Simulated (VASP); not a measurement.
# V2Re3 in VASP: reference runs

How does V2Re3 come out in PBE? The cell is run as given.

All numbers are computed with VASP 6.6.1; they aren't measurements. Logs are shortened: lines on timing, memory, paths and dates and some standing lists are left out, and cuts for length are marked.

### 1 The cell of the first run

The cell holds a slab with vacuum, 5 atoms: a = 2.660 Å, b = 2.660 Å, c = 23.461 Å, α = 90.00°, β = 90.00°, γ = 110.57°.

### 2 Single point, PBE, collinear spin, ferromagnetic start (the (0 0 1) slab of VRe, cut from the database cell, not relaxed)

INCAR reads:

```
SYSTEM = V2Re3
PREC = Accurate
ENCUT = 520
EDIFF = 1E-7
ISMEAR = -1
SIGMA = 0.05
LREAL = .FALSE.
LASPH = .TRUE.
NELM = 120
ALGO = Normal
ISIF = 2
LWAVE = .FALSE.
LCHARG = .FALSE.
ISPIN = 2
MAGMOM = 1 1 1 2 2
LORBIT = 11
LMAXMIX = 4
LDIPOL = .TRUE.
IDIPOL = 3
DIPOL = 0.5 0.5 0.500
GGA = PE
NBANDS = 36
```

KPOINTS reads:

```
regular mesh
0
G
  11 11 1
  0 0 0
```

POSCAR reads:

```
V2Re3
1.0
    2.6601273107      0.0000000000      0.0000000000
   -0.9348261465      2.4904572642      0.0000000000
    0.0000000000      0.0000000000     23.4611406074
Re V
3 2
Direct
    0.0000000000      0.0000000000      0.3196775521
    0.0000000000      0.0000000000      0.5000000000
    0.0000000000      0.0000000000      0.6803224479
    0.5000000000      0.5000000000      0.4098387761
    0.5000000000      0.5000000000      0.5901612239
```

Potentials or basis: VASP PAW PBE potentials, release 64 (Re, V_sv).

Command:

```console
cat potpaw_PBE.64/Re/POTCAR potpaw_PBE.64/V_sv/POTCAR > POTCAR
mpirun -np 1 vasp_std > vasp.out
```

OUTCAR:

```text
SYSTEM = V2Re3
   PREC = Accurate
   ENCUT = 520
   EDIFF = 1E-7
   ISMEAR = -1
   LREAL = .FALSE.
   LASPH = .TRUE.
   NELM = 120
   ISIF = 2
   ISPIN = 2
   LORBIT = 11
   GGA = PE

 ion  position               nearest neighbor table
   1  0.000  0.000  0.320-   4 2.60   4 2.60   4 3.04   4 3.04
   2  0.000  0.000  0.500-   4 2.60   5 2.60   4 2.60   5 2.60   4 3.04   5 3.04   4 3.04   5 3.04

   3  0.000  0.000  0.680-   5 2.60   5 2.60   5 3.04   5 3.04
   4  0.500  0.500  0.410-   2 2.60   2 2.60   1 2.60   1 2.60   2 3.04   2 3.04   1 3.04   1 3.04

   5  0.500  0.500  0.590-   2 2.60   2 2.60   3 2.60   3 2.60   2 3.04   2 3.04   3 3.04   3 3.04

  LATTYP: Found a base centered orthorhombic cell.
 ALAT       =     3.0296933000
 B/A-ratio  =     1.4434913254
 C/A-ratio  =     7.7437345250

  Lattice vectors:

 A1 = (   2.6601273107,   0.0000000000,   0.0000000000)
 A2 = (  -0.9348261465,   2.4904572642,   0.0000000000)
 A3 = (   0.0000000000,   0.0000000000,  23.4611406074)

Analysis of symmetry for initial positions (statically):
=====================================================================
 Subroutine PRICEL returns:
 Original cell was already a primitive cell.

 Routine SETGRP: Setting up the symmetry group for a
 base centered orthorhombic supercell.

 Subroutine GETGRP returns: Found  8 space group operations
 (whereof  8 operations were pure point group operations)
 out of a pool of  8 trial point group operations.

The static configuration has the point symmetry D_2h.

Analysis of symmetry for dynamics (positions and initial velocities):
=====================================================================
 Subroutine PRICEL returns:
 Original cell was already a primitive cell.

 Routine SETGRP: Setting up the symmetry group for a
 base centered orthorhombic supercell.

 Subroutine GETGRP returns: Found  8 space group operations
 (whereof  8 operations were pure point group operations)
 out of a pool of  8 trial point group operations.

The dynamic configuration has the point symmetry D_2h.

Analysis of structural, dynamic, and magnetic symmetry:
=====================================================================
 Subroutine PRICEL returns:
 Original cell was already a primitive cell.

 Routine SETGRP: Setting up the symmetry group for a
 base centered orthorhombic supercell.

 Subroutine GETGRP returns: Found  8 space group operations
 (whereof  8 operations were pure point group operations)
[... 147 lines left out ...]
 number of electron      46.9999996 magnetization       0.0000004

 dipolmoment           0.000000      0.000000     -0.000000 electrons x Angstroem

 Free energy of the ion-electron system (eV)
  ---------------------------------------------------
  ext. energy  EPLUGINS =         0.00000000
  ---------------------------------------------------
  free energy    TOTEN  =       -54.04324349 eV

  energy without entropy =      -54.00151926  energy(sigma->0) =      -54.02238138

 E-fermi :   1.5257     XC(G=0):  -7.0261

 val. band max:        1.5189799931   @ k =   0.4545   0.0909   0.0000
 cond. band min:       1.5262460388   @ k =  -0.4545   0.1818   0.0000
 fundamental gap:      0.0072660457
 Fermi energy:         1.5257458676

 spin component 1

 k-point     1 :       0.0000    0.0000    0.0000
  band No.  band energies     occupation
      1     -62.9174      1.00000
      2     -62.9158      1.00000
      3     -36.7943      1.00000
      4     -36.7801      1.00000
      5     -36.5092      1.00000
      6     -36.5071      1.00000
[... 901 lines left out ...]
     34       3.6474      0.00000
     35       3.8277      0.00000

 [... further k-points ...]

 spin component 2

 k-point     1 :       0.0000    0.0000    0.0000
  band No.  band energies     occupation
      1     -62.9174      1.00000
      2     -62.9158      1.00000
      3     -36.7943      1.00000
      4     -36.7801      1.00000
      5     -36.5092      1.00000
      6     -36.5071      1.00000
[... 901 lines left out ...]
     34       3.6474      0.00000
     35       3.8277      0.00000

 [... further k-points ...]

 [bands above 35 left out]

------------------------ aborting loop because EDIFF is reached ----------------------------------------

 vacuum level on the upper side and lower side of the slab       (xc-potential included)        -0.160        -0.160

  FORCE on cell =-STRESS in cart. coord.  units (eV):
  Direction    XX          YY          ZZ          XY          YZ          ZX
  --------------------------------------------------------------------------------------
  -------------------------------------------------------------------------------------
  Total       -3.8239065     -4.0087036     -2.1881739     -0.2461578      0.0000000      0.0000000
  in kB      -39.4173304    -41.3222437    -22.5559840     -2.5374264      0.0000000      0.0000000
  external PRESSURE =     -34.4318527 kB  Pullay stress =       0.0000000 kB

 VOLUME and BASIS-vectors are now :
 -----------------------------------------------------------------------------
  energy-cutoff  :      520.00
  volume of cell :      155.43
      direct lattice vectors                 reciprocal lattice vectors
     2.660127311  0.000000000  0.000000000     0.375921858  0.141107252  0.000000000
    -0.934826146  2.490457264  0.000000000     0.000000000  0.401532688  0.000000000
     0.000000000  0.000000000 23.461140607     0.000000000  0.000000000  0.042623674

 POSITION                                       TOTAL-FORCE (eV/Angst)
 -----------------------------------------------------------------------------------
      0.00000      0.00000      7.50000         0.000000      0.000000      0.677265
      0.00000      0.00000     11.73057         0.000000      0.000000      0.000000
      0.00000      0.00000     15.96114         0.000000     -0.000000     -0.677265
      0.86265      1.24523      9.61529        -0.000000     -0.000000     -0.846919
      0.86265      1.24523     13.84586        -0.000000      0.000000      0.846919
 -----------------------------------------------------------------------------------
    total drift:                               -0.000000      0.000000     -0.000000

  FREE ENERGIE OF THE ION-ELECTRON SYSTEM (eV)
  ---------------------------------------------------
  free  energy   TOTEN  =       -54.0432434929 eV

  energy  without entropy=      -54.0015192648  energy(sigma->0) =      -54.02238138

 vacuum level on the upper side and lower side of the slab         6.361         6.361

 total charge

# of ion       s       p       d       tot
------------------------------------------
    1        0.643   0.510   4.734   5.886
    2        0.652   0.660   4.846   6.158
    3        0.643   0.510   4.734   5.886
    4        2.311   6.257   3.065  11.633
    5        2.311   6.257   3.065  11.633
--------------------------------------------------
tot          6.560  14.194  20.443  41.196

 magnetization (x)

# of ion       s       p       d       tot
------------------------------------------
    1        0.000   0.000   0.000   0.000
    2        0.000  -0.000  -0.000  -0.000
    3        0.000   0.000   0.000   0.000
    4       -0.000  -0.000   0.000   0.000
    5       -0.000  -0.000   0.000   0.000
--------------------------------------------------
tot          0.000   0.000   0.000   0.000
```

OSZICAR:

```text
N       E                     dE             d eps       ncg     rms          rms(c)
DAV:   1     0.453306344966E+03    0.45331E+03   -0.25673E+04 10220   0.133E+03
DAV:   2    -0.223445234243E+02   -0.47565E+03   -0.45137E+03  9124   0.628E+02
DAV:   3    -0.547169311343E+02   -0.32372E+02   -0.29341E+02  9480   0.202E+02
[... 32 lines left out ...]
DAV:  36    -0.540432414153E+02   -0.16553E-05   -0.36996E-08  3756   0.260E-03    0.543E-04
DAV:  37    -0.540432429629E+02   -0.15475E-05   -0.14529E-07  4260   0.305E-03    0.474E-04
DAV:  38    -0.540432432759E+02   -0.31302E-06   -0.66544E-08  3900   0.212E-03    0.419E-04
DAV:  39    -0.540432434318E+02   -0.15593E-06   -0.23823E-08  3480   0.210E-03    0.276E-04
DAV:  40    -0.540432434929E+02   -0.61113E-07   -0.11157E-08  3172   0.187E-03
   1 F= -.54043243E+02 E0= -.54022381E+02  d E =-.417242E-01  mag=     0.0000
```

Run time: 9.7 min. Hardware: 1 thread of Intel Xeon 6975P-C (Granite Rapids), shared host; peak memory 0.5 GiB.

What came out:

```yaml
Free_energy: -54.0432 eV
Largest_force: 0.847 eV/Å
Band_gap_on_the_k_mesh: none (metal or under the smearing width)
Net_moment: 0.00 μB per cell
Valence_electrons_inside_the_program's_atomic_spheres: Re 5.89, 6.16; V 11.63
```

Forces on the atoms (eV/Å):
```
Re   0.000  0.000  0.677
Re   0.000  0.000  0.000
Re   0.000  0.000 -0.677
V    0.000  0.000 -0.847
V    0.000  0.000  0.847
```

Levels at points of the mesh, in eV from the Fermi level:
Spin up:
```tsv
k point	band 20	band 21	band 22	band 23	band 24	band 25	band 26	band 27
(0.00, 0.00, 0.00)	-1.10	-0.91	-0.76	-0.68	-0.11	-0.06	0.60	0.76
```
Spin down:
| k point | band 20 | band 21 | band 22 | band 23 | band 24 | band 25 | band 26 | band 27 |
| --- | --- | --- | --- | --- | --- | --- | --- | --- |
| (0.00, 0.00, 0.00) | -1.10 | -0.91 | -0.76 | -0.68 | -0.11 | -0.06 | 0.60 | 0.76 |

Spin-orbit coupling is left out, which matters for the levels of Re.
